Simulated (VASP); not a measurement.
# ZnBr2: band edges, masses and strain, part 4 of 11

Wanted: where the band edges of ZnBr2 lie, how heavy the carriers are and how strain moves the gap. The start is a computed cell from the Materials Project.

VASP 6.6.1, plane waves and PAW; the level of theory is named at each step.

Still holding for the runs below: With imaginary modes the cell is no minimum, so the ionic parts of its dielectric, piezoelectric and elastic tensors have no meaning.

So far, least gap on mesh and path (eV): step 3 (bands on a dense mesh, PBEsol) 3.08; step 5 (bands with spin-orbit coupling, PBEsol, spin-orbit coupling) 3.03.

### 7. Dielectric tensor, Born charges and zone-centre modes

This step: PBEsol; plane waves and PAW (Zn, Br) (VASP 6.6.1).

Perturbation theory gives the screening, the Born charges and the zone-centre modes; it wants a tight threshold.

INCAR reads:

```
SYSTEM = ZnBr2
PREC = Accurate
ENCUT = 400
EDIFF = 1E-08
NELM = 100
ISMEAR = 0
SIGMA = 0.02
LREAL = .FALSE.
ALGO = Normal
GGA = PS
NBANDS = 19
LORBIT = 11
LWAVE = .FALSE.
LCHARG = .FALSE.
KPAR = 4
IBRION = 8
LEPSILON = .TRUE.
```

POSCAR reads:

```
ZnBr2
1.0
    3.1604700000     -2.1405320000      0.0000000000
    3.1604700000      2.1405320000      0.0000000000
   -1.2406700000      0.0000000000      6.9558430000
Zn Br
1 2
Direct
    0.0000000000      0.0000000000      0.0000000000
    0.2703384834      0.2703384834      0.7969717345
    0.7296615166      0.7296615166      0.2030282655
```

KPOINTS reads:

```
Automatic mesh
0
Gamma
12 12 6
0 0 0
```

The projector-augmented-wave data sets are Zn and Br (PBE family, release 64).

Launch:

```bash
> mpirun -np 4 vasp_std
```

The program printed:

```text
[... set-up lines as in an earlier step ...]
 entering main loop
       N       E                     dE             d eps       ncg     rms          rms(c)
DAV:   1     0.159409973573E+03    0.15941E+03   -0.10381E+04  9196   0.111E+03
DAV:   2     0.718260577457E+01   -0.15223E+03   -0.14606E+03 10852   0.252E+02
DAV:   3    -0.774283189283E+01   -0.14925E+02   -0.14867E+02 10672   0.846E+01
DAV:   4    -0.797373532958E+01   -0.23090E+00   -0.23078E+00 11235   0.116E+01
DAV:   5    -0.797558164249E+01   -0.18463E-02   -0.18462E-02 11068   0.964E-01    0.611E+00
DAV:   6    -0.758257374914E+01    0.39301E+00   -0.84483E-01 10620   0.325E+01    0.453E+00
DAV:   7    -0.755123552344E+01    0.31338E-01   -0.37284E-01 10557   0.438E+00    0.159E+00
DAV:   8    -0.754860552867E+01    0.26300E-02   -0.23606E-02 11562   0.206E+00    0.342E-01
DAV:   9    -0.754810577093E+01    0.49976E-03   -0.50563E-03 11211   0.152E+00    0.701E-02
DAV:  10    -0.754810699881E+01   -0.12279E-05   -0.73948E-04 11970   0.419E-01    0.450E-02
DAV:  11    -0.754813962386E+01   -0.32625E-04   -0.11771E-04 10104   0.134E-01    0.168E-02
DAV:  12    -0.754814178251E+01   -0.21587E-05   -0.36505E-05 11143   0.103E-01    0.785E-03
DAV:  13    -0.754814176079E+01    0.21720E-07   -0.46702E-06 11429   0.503E-02    0.254E-03
DAV:  14    -0.754814243442E+01   -0.67364E-06   -0.12548E-06  9754   0.940E-03    0.145E-03
DAV:  15    -0.754814243143E+01    0.29972E-08   -0.26544E-07 11359   0.732E-03    0.504E-04
DAV:  16    -0.754814245306E+01   -0.21628E-07   -0.16278E-08  8230   0.180E-03    0.345E-04
DAV:  17    -0.754814245576E+01   -0.27048E-08   -0.90375E-09  7769   0.203E-03
   1 F= -.75481425E+01 E0= -.75481425E+01  d E =-.362378E-16
 Linear response reoptimize wavefunctions to high precision
DAV:   1    -0.754814245636E+01   -0.59617E-09   -0.12268E-09  6753   0.297E-04
DAV:   2    -0.754814245638E+01   -0.24102E-10   -0.16194E-10  5192   0.104E-04
 Linear response G [H, r] |phi>, progress :
  Direction:   1
       N       E                     dE             d eps       ncg     rms
RMM:   1    -0.830217113758E+02   -0.83022E+02    0.22345E+02 16927   0.784E+01
RMM:   2    -0.850690817725E+02   -0.20474E+01   -0.11968E+01 16522   0.212E+01
RMM:   3    -0.851589731531E+02   -0.89891E-01   -0.26473E-01 16692   0.327E+00
RMM:   4    -0.851617546967E+02   -0.27815E-02   -0.10706E-02 17465   0.641E-01
RMM:   5    -0.851618747877E+02   -0.12009E-03   -0.77288E-04 17379   0.161E-01
RMM:   6    -0.851618842488E+02   -0.94612E-05   -0.73269E-05 17568   0.442E-02
RMM:   7    -0.851618853236E+02   -0.10748E-05   -0.12111E-05 17531   0.136E-02
RMM:   8    -0.851618852333E+02    0.90382E-07   -0.12450E-06 17398   0.438E-03
RMM:   9    -0.851618853042E+02   -0.70896E-07   -0.74670E-07 15828   0.157E-03
RMM:  10    -0.851618852714E+02    0.32776E-07   -0.19238E-07 12353   0.636E-04
RMM:  11    -0.851618852859E+02   -0.14500E-07    0.36476E-08 10947   0.321E-04
RMM:  12    -0.851618852846E+02    0.12440E-08   -0.39441E-08 10141   0.212E-04
 Linear response G [H, r] |phi>, progress :
  Direction:   2
       N       E                     dE             d eps       ncg     rms
RMM:   1    -0.884797432234E+02   -0.88480E+02    0.14434E+02 17288   0.752E+01
RMM:   2    -0.854261340887E+02    0.30536E+01   -0.10116E+01 16632   0.199E+01
RMM:   3    -0.855326748377E+02   -0.10654E+00   -0.24402E-01 16733   0.319E+00
RMM:   4    -0.855345525979E+02   -0.18778E-02   -0.94903E-03 17399   0.617E-01
RMM:   5    -0.855346343033E+02   -0.81705E-04   -0.84873E-04 17381   0.160E-01
RMM:   6    -0.855346369592E+02   -0.26559E-05   -0.80995E-05 17515   0.447E-02
RMM:   7    -0.855346376806E+02   -0.72139E-06   -0.15060E-05 17512   0.139E-02
RMM:   8    -0.855346376314E+02    0.49127E-07   -0.19550E-06 17377   0.467E-03
RMM:   9    -0.855346376748E+02   -0.43319E-07   -0.92942E-07 15617   0.167E-03
RMM:  10    -0.855346376174E+02    0.57372E-07   -0.21022E-08 12126   0.694E-04
RMM:  11    -0.855346376274E+02   -0.99919E-08   -0.86753E-08 10950   0.344E-04
 Linear response G [H, r] |phi>, progress :
  Direction:   3
       N       E                     dE             d eps       ncg     rms
RMM:   1    -0.874407002065E+02   -0.87441E+02    0.18340E+02 17419   0.774E+01
RMM:   2    -0.853282732601E+02    0.21124E+01   -0.10323E+01 16579   0.201E+01
RMM:   3    -0.854413316242E+02   -0.11306E+00   -0.26183E-01 16755   0.311E+00
RMM:   4    -0.854439107871E+02   -0.25792E-02   -0.10500E-02 17412   0.604E-01
RMM:   5    -0.854440323667E+02   -0.12158E-03   -0.88881E-04 17540   0.159E-01
RMM:   6    -0.854440442126E+02   -0.11846E-04   -0.62708E-05 17530   0.437E-02
RMM:   7    -0.854440452124E+02   -0.99978E-06   -0.99743E-06 17653   0.133E-02
RMM:   8    -0.854440454248E+02   -0.21241E-06   -0.10817E-06 17469   0.426E-03
RMM:   9    -0.854440454433E+02   -0.18523E-07   -0.30904E-07 15333   0.145E-03
RMM:  10    -0.854440454481E+02   -0.47296E-08   -0.17612E-07 12456   0.597E-04
RMM:  11    -0.854440454503E+02   -0.22375E-08   -0.12931E-07 11107   0.291E-04
RMM:  12    -0.854440454500E+02    0.32959E-09   -0.28691E-08 10363   0.194E-04
 Linear response to external field (no local field effect), progress :
  Direction:   1
       N       E                     dE             d eps       ncg     rms          rms(c)
RMM:   1    -0.856227842373E+00   -0.85623E+00   -0.31088E+00 17260   0.383E+00
RMM:   2    -0.890890054444E+00   -0.34662E-01   -0.23010E-02 16316   0.787E-01
RMM:   3    -0.891308245699E+00   -0.41819E-03   -0.53584E-04 16548   0.115E-01
RMM:   4    -0.891322354134E+00   -0.14108E-04   -0.24098E-05 17005   0.223E-02
RMM:   5    -0.891322688214E+00   -0.33408E-06   -0.26979E-06 17165   0.625E-03
RMM:   6    -0.891322748355E+00   -0.60141E-07   -0.38285E-07 16838   0.190E-03
RMM:   7    -0.891322753094E+00   -0.47391E-08   -0.71880E-08 13557   0.676E-04
 change of polarisation eV/A/(eV/A) component  1 :     1.783     0.232    -0.103
 dielectric tensor                  component  1 :     4.428     0.446    -0.198
 Linear response to external field (no local field effect), progress :
  Direction:   2
       N       E                     dE             d eps       ncg     rms          rms(c)
RMM:   1    -0.811410739582E+00   -0.81141E+00   -0.28570E+00 17491   0.385E+00
RMM:   2    -0.844569458573E+00   -0.33159E-01   -0.19255E-02 16232   0.755E-01
RMM:   3    -0.845028080227E+00   -0.45862E-03   -0.59979E-04 16445   0.115E-01
RMM:   4    -0.845040120003E+00   -0.12040E-04   -0.26657E-05 16959   0.223E-02
RMM:   5    -0.845040450469E+00   -0.33047E-06   -0.27831E-06 17090   0.618E-03
RMM:   6    -0.845040502432E+00   -0.51963E-07   -0.36676E-07 16735   0.191E-03
[...]
RMM:   6    -0.209630350105E+00    0.15368E-04   -0.11622E-07 16673   0.210E-03    0.335E-04
RMM:   7    -0.209631543155E+00   -0.11930E-05   -0.15208E-08 17063   0.577E-04    0.110E-04
RMM:   8    -0.209631573602E+00   -0.30447E-07    0.75189E-10 17140   0.172E-04    0.476E-05
RMM:   9    -0.209631937188E+00   -0.36359E-06    0.10787E-10 16382   0.103E-04    0.142E-05
RMM:  10    -0.209631920736E+00    0.16452E-07    0.80167E-11 17286   0.373E-05    0.472E-06
RMM:  11    -0.209631919313E+00    0.14230E-08   -0.28701E-11 16810   0.139E-05    0.229E-06
 first order change of Fermi-energy  -0.20465E-04
 force on displaced ion       1 direction 1 :  -5.551   0.000   4.504
 Born effective charge ion    1 direction 1 :   2.668   0.000  -0.071
 Linear response progress:
  Degree of freedom:   2/  6
       N       E                     dE             d eps       ncg     rms          rms(c)
RMM:   1    -0.211440979606E+00   -0.21144E+00   -0.10054E-02 13514   0.182E+00
RMM:   2    -0.210939207011E+00    0.50177E-03   -0.19646E-03 14597   0.242E-01    0.646E-02
RMM:   3    -0.210445965647E+00    0.49324E-03   -0.45554E-05 16451   0.414E-02    0.390E-02
RMM:   4    -0.209786662579E+00    0.65930E-03   -0.29144E-05 16654   0.316E-02    0.314E-03
RMM:   5    -0.209766424819E+00    0.20238E-04   -0.37405E-07 16760   0.435E-03    0.941E-04
RMM:   6    -0.209762128507E+00    0.42963E-05   -0.54653E-08 17033   0.146E-03    0.199E-04
RMM:   7    -0.209763172492E+00   -0.10440E-05   -0.28022E-09 16595   0.372E-04    0.624E-05
RMM:   8    -0.209763634364E+00   -0.46187E-06   -0.10419E-09 16849   0.184E-04    0.188E-05
RMM:   9    -0.209763743063E+00   -0.10870E-06   -0.31493E-11 16453   0.663E-05    0.605E-06
RMM:  10    -0.209763714536E+00    0.28527E-07   -0.12620E-10 17090   0.190E-05    0.204E-06
RMM:  11    -0.209763703924E+00    0.10612E-07   -0.20917E-10 15366   0.108E-05    0.462E-07
RMM:  12    -0.209763700823E+00    0.31016E-08   -0.24577E-10 11577   0.598E-06    0.186E-07
 first order change of Fermi-energy   0.30271E-04
 force on displaced ion       1 direction 2 :   0.000   0.881   0.000
 Born effective charge ion    1 direction 2 :   0.000   2.832   0.000
 Linear response progress:
  Degree of freedom:   3/  6
       N       E                     dE             d eps       ncg     rms          rms(c)
RMM:   1    -0.217253178016E+00   -0.21725E+00   -0.76580E-03 13376   0.192E+00
RMM:   2    -0.215920680847E+00    0.13325E-02   -0.24213E-03 14929   0.303E-01    0.107E-01
RMM:   3    -0.215102535409E+00    0.81815E-03   -0.24033E-04 16604   0.746E-02    0.732E-02
RMM:   4    -0.214430241681E+00    0.67229E-03   -0.10792E-04 16263   0.481E-02    0.297E-02
RMM:   5    -0.214155225485E+00    0.27502E-03   -0.42406E-05 17324   0.342E-02    0.659E-03
RMM:   6    -0.214166668409E+00   -0.11443E-04   -0.39744E-06 16959   0.982E-03    0.303E-03
RMM:   7    -0.214190822622E+00   -0.24154E-04   -0.48669E-07 16741   0.296E-03    0.502E-04
RMM:   8    -0.214190648791E+00    0.17383E-06   -0.71130E-08 17167   0.105E-03    0.141E-04
RMM:   9    -0.214190364160E+00    0.28463E-06   -0.92299E-09 17095   0.441E-04    0.751E-05
RMM:  10    -0.214190517990E+00   -0.15383E-06   -0.79648E-10 17246   0.151E-04    0.103E-05
RMM:  11    -0.214190527367E+00   -0.93778E-08   -0.14652E-10 17081   0.367E-05    0.603E-06
 first order change of Fermi-energy   0.37445E-04
 force on displaced ion       1 direction 3 :   4.507   0.000  -6.851
 Born effective charge ion    1 direction 3 :   0.024   0.000   1.060
 Linear response progress:
  Degree of freedom:   4/  6
       N       E                     dE             d eps       ncg     rms          rms(c)
RMM:   1    -0.136652173888E+00   -0.13665E+00    0.83241E-02 21478   0.190E+00
RMM:   2    -0.134960456608E+00    0.16917E-02   -0.43330E-03 14776   0.456E-01    0.108E-01
RMM:   3    -0.135243848414E+00   -0.28339E-03   -0.16629E-04 16374   0.926E-02    0.572E-02
RMM:   4    -0.135538480589E+00   -0.29463E-03   -0.51784E-05 16754   0.414E-02    0.897E-03
RMM:   5    -0.135543679248E+00   -0.51987E-05   -0.20375E-06 16592   0.106E-02    0.451E-03
RMM:   6    -0.135535283806E+00    0.83954E-05   -0.34329E-07 15857   0.414E-03    0.153E-03
RMM:   7    -0.135537148322E+00   -0.18645E-05   -0.27881E-08 16859   0.120E-03    0.604E-04
RMM:   8    -0.135539081903E+00   -0.19336E-05   -0.69112E-09 15673   0.551E-04    0.130E-04
RMM:   9    -0.135539010155E+00    0.71748E-07   -0.15892E-09 17142   0.185E-04    0.433E-05
RMM:  10    -0.135539172589E+00   -0.16243E-06   -0.10868E-10 15741   0.747E-05    0.145E-05
RMM:  11    -0.135539183026E+00   -0.10437E-07    0.12450E-10 16103   0.480E-05    0.834E-06
RMM:  12    -0.135539170144E+00    0.12883E-07   -0.23848E-10 17082   0.155E-05    0.359E-06
RMM:  13    -0.135539186425E+00   -0.16282E-07   -0.26899E-10 15428   0.891E-06    0.947E-07
RMM:  14    -0.135539186897E+00   -0.47140E-09   -0.15673E-10 14328   0.631E-06    0.208E-07
 first order change of Fermi-energy  -0.31632E+00
 force on displaced ion       2 direction 1 :  -2.555   0.000   2.123
 Born effective charge ion    2 direction 1 :  -1.333   0.000   0.035
 Linear response progress:
  Degree of freedom:   5/  6
       N       E                     dE             d eps       ncg     rms          rms(c)
RMM:   1    -0.139828278246E+00   -0.13983E+00    0.70640E-02 38598   0.180E+00
RMM:   2    -0.137945736653E+00    0.18825E-02   -0.42973E-03 27677   0.433E-01    0.640E-02
RMM:   3    -0.138169276790E+00   -0.22354E-03   -0.14298E-04 29638   0.832E-02    0.337E-02
RMM:   4    -0.138406365471E+00   -0.23709E-03   -0.28730E-05 30324   0.331E-02    0.660E-03
RMM:   5    -0.138439547739E+00   -0.33182E-04   -0.14308E-06 30972   0.826E-03    0.315E-03
RMM:   6    -0.138432527729E+00    0.70200E-05   -0.23321E-07 29684   0.268E-03    0.826E-04
RMM:   7    -0.138433149507E+00   -0.62178E-06   -0.28240E-08 30360   0.915E-04    0.127E-04
RMM:   8    -0.138434345430E+00   -0.11959E-05   -0.67029E-09 29626   0.327E-04    0.424E-05
RMM:   9    -0.138434224445E+00    0.12098E-06   -0.12275E-09 29169   0.158E-04    0.150E-05
RMM:  10    -0.138434253379E+00   -0.28934E-07   -0.69376E-10 31421   0.443E-05    0.932E-06
RMM:  11    -0.138434321949E+00   -0.68570E-07   -0.29361E-10 28848   0.246E-05    0.346E-06
RMM:  12    -0.138434317660E+00    0.42889E-08   -0.22938E-10 28022   0.118E-05    0.798E-07
 first order change of Fermi-energy   0.10114E-05
 force on displaced ion       2 direction 2 :   0.004  -0.502  -0.001
 Born effective charge ion    2 direction 2 :  -0.001  -1.415  -0.000
 Linear response progress:
  Degree of freedom:   6/  6
       N       E                     dE             d eps       ncg     rms          rms(c)
RMM:   1    -0.163997450505E+00   -0.16400E+00    0.78010E-02 21581   0.185E+00
RMM:   2    -0.162086593515E+00    0.19109E-02   -0.39275E-03 15333   0.422E-01    0.119E-01
RMM:   3    -0.162103204306E+00   -0.16611E-04   -0.13985E-04 16582   0.806E-02    0.603E-02
RMM:   4    -0.162146223115E+00   -0.43019E-04   -0.36048E-05 16918   0.343E-02    0.169E-02
RMM:   5    -0.162146416146E+00   -0.19303E-06   -0.80871E-06 16930   0.154E-02    0.472E-03
RMM:   6    -0.162139438377E+00    0.69778E-05   -0.38693E-07 16018   0.346E-03    0.305E-03
RMM:   7    -0.162130469733E+00    0.89686E-05   -0.40417E-07 15928   0.305E-03    0.477E-04
RMM:   8    -0.162130919444E+00   -0.44971E-06   -0.15823E-08 16979   0.788E-04    0.366E-04
RMM:   9    -0.162131920389E+00   -0.10009E-05   -0.82671E-09 15212   0.503E-04    0.660E-05
RMM:  10    -0.162131797430E+00    0.12296E-06   -0.86644E-09 17179   0.118E-04    0.386E-05
RMM:  11    -0.162131898131E+00   -0.10070E-06   -0.34501E-09 15785   0.780E-05    0.101E-05
RMM:  12    -0.162131933485E+00   -0.35354E-07    0.90806E-10 17507   0.174E-05    0.576E-06
RMM:  13    -0.162131929223E+00    0.42612E-08    0.62289E-10 15429   0.134E-05    0.113E-06
 first order change of Fermi-energy  -0.88198E-01
 force on displaced ion       2 direction 3 :   2.126   0.000  -4.802
 Born effective charge ion    2 direction 3 :  -0.012   0.000  -0.529
 Born effective charges drift removed
 Linear response finished
```

Elapsed: 9.5 min, on 4 MPI ranks of Intel Xeon 6975P-C (Granite Rapids), shared host; peak memory 5.2 GiB.

[end of part 4 of 11]

[Lines on the potential files, build, host, timing and source positions are cut from VASP's logs without a mark.]

[Logs are printed without paths, hosts, clocks, repeated set-up lines and the standing remarks that a program may print on its own settings, such as how far it seeks lower states.]

[Hosts, paths, dates, database ids (printed as entryN), source tags and the programs' standing remarks are cut or masked in the printed files.]

[In band tables of VASP the shares of atoms and orbitals are scaled to a sum of 1 inside the atoms' spheres.]
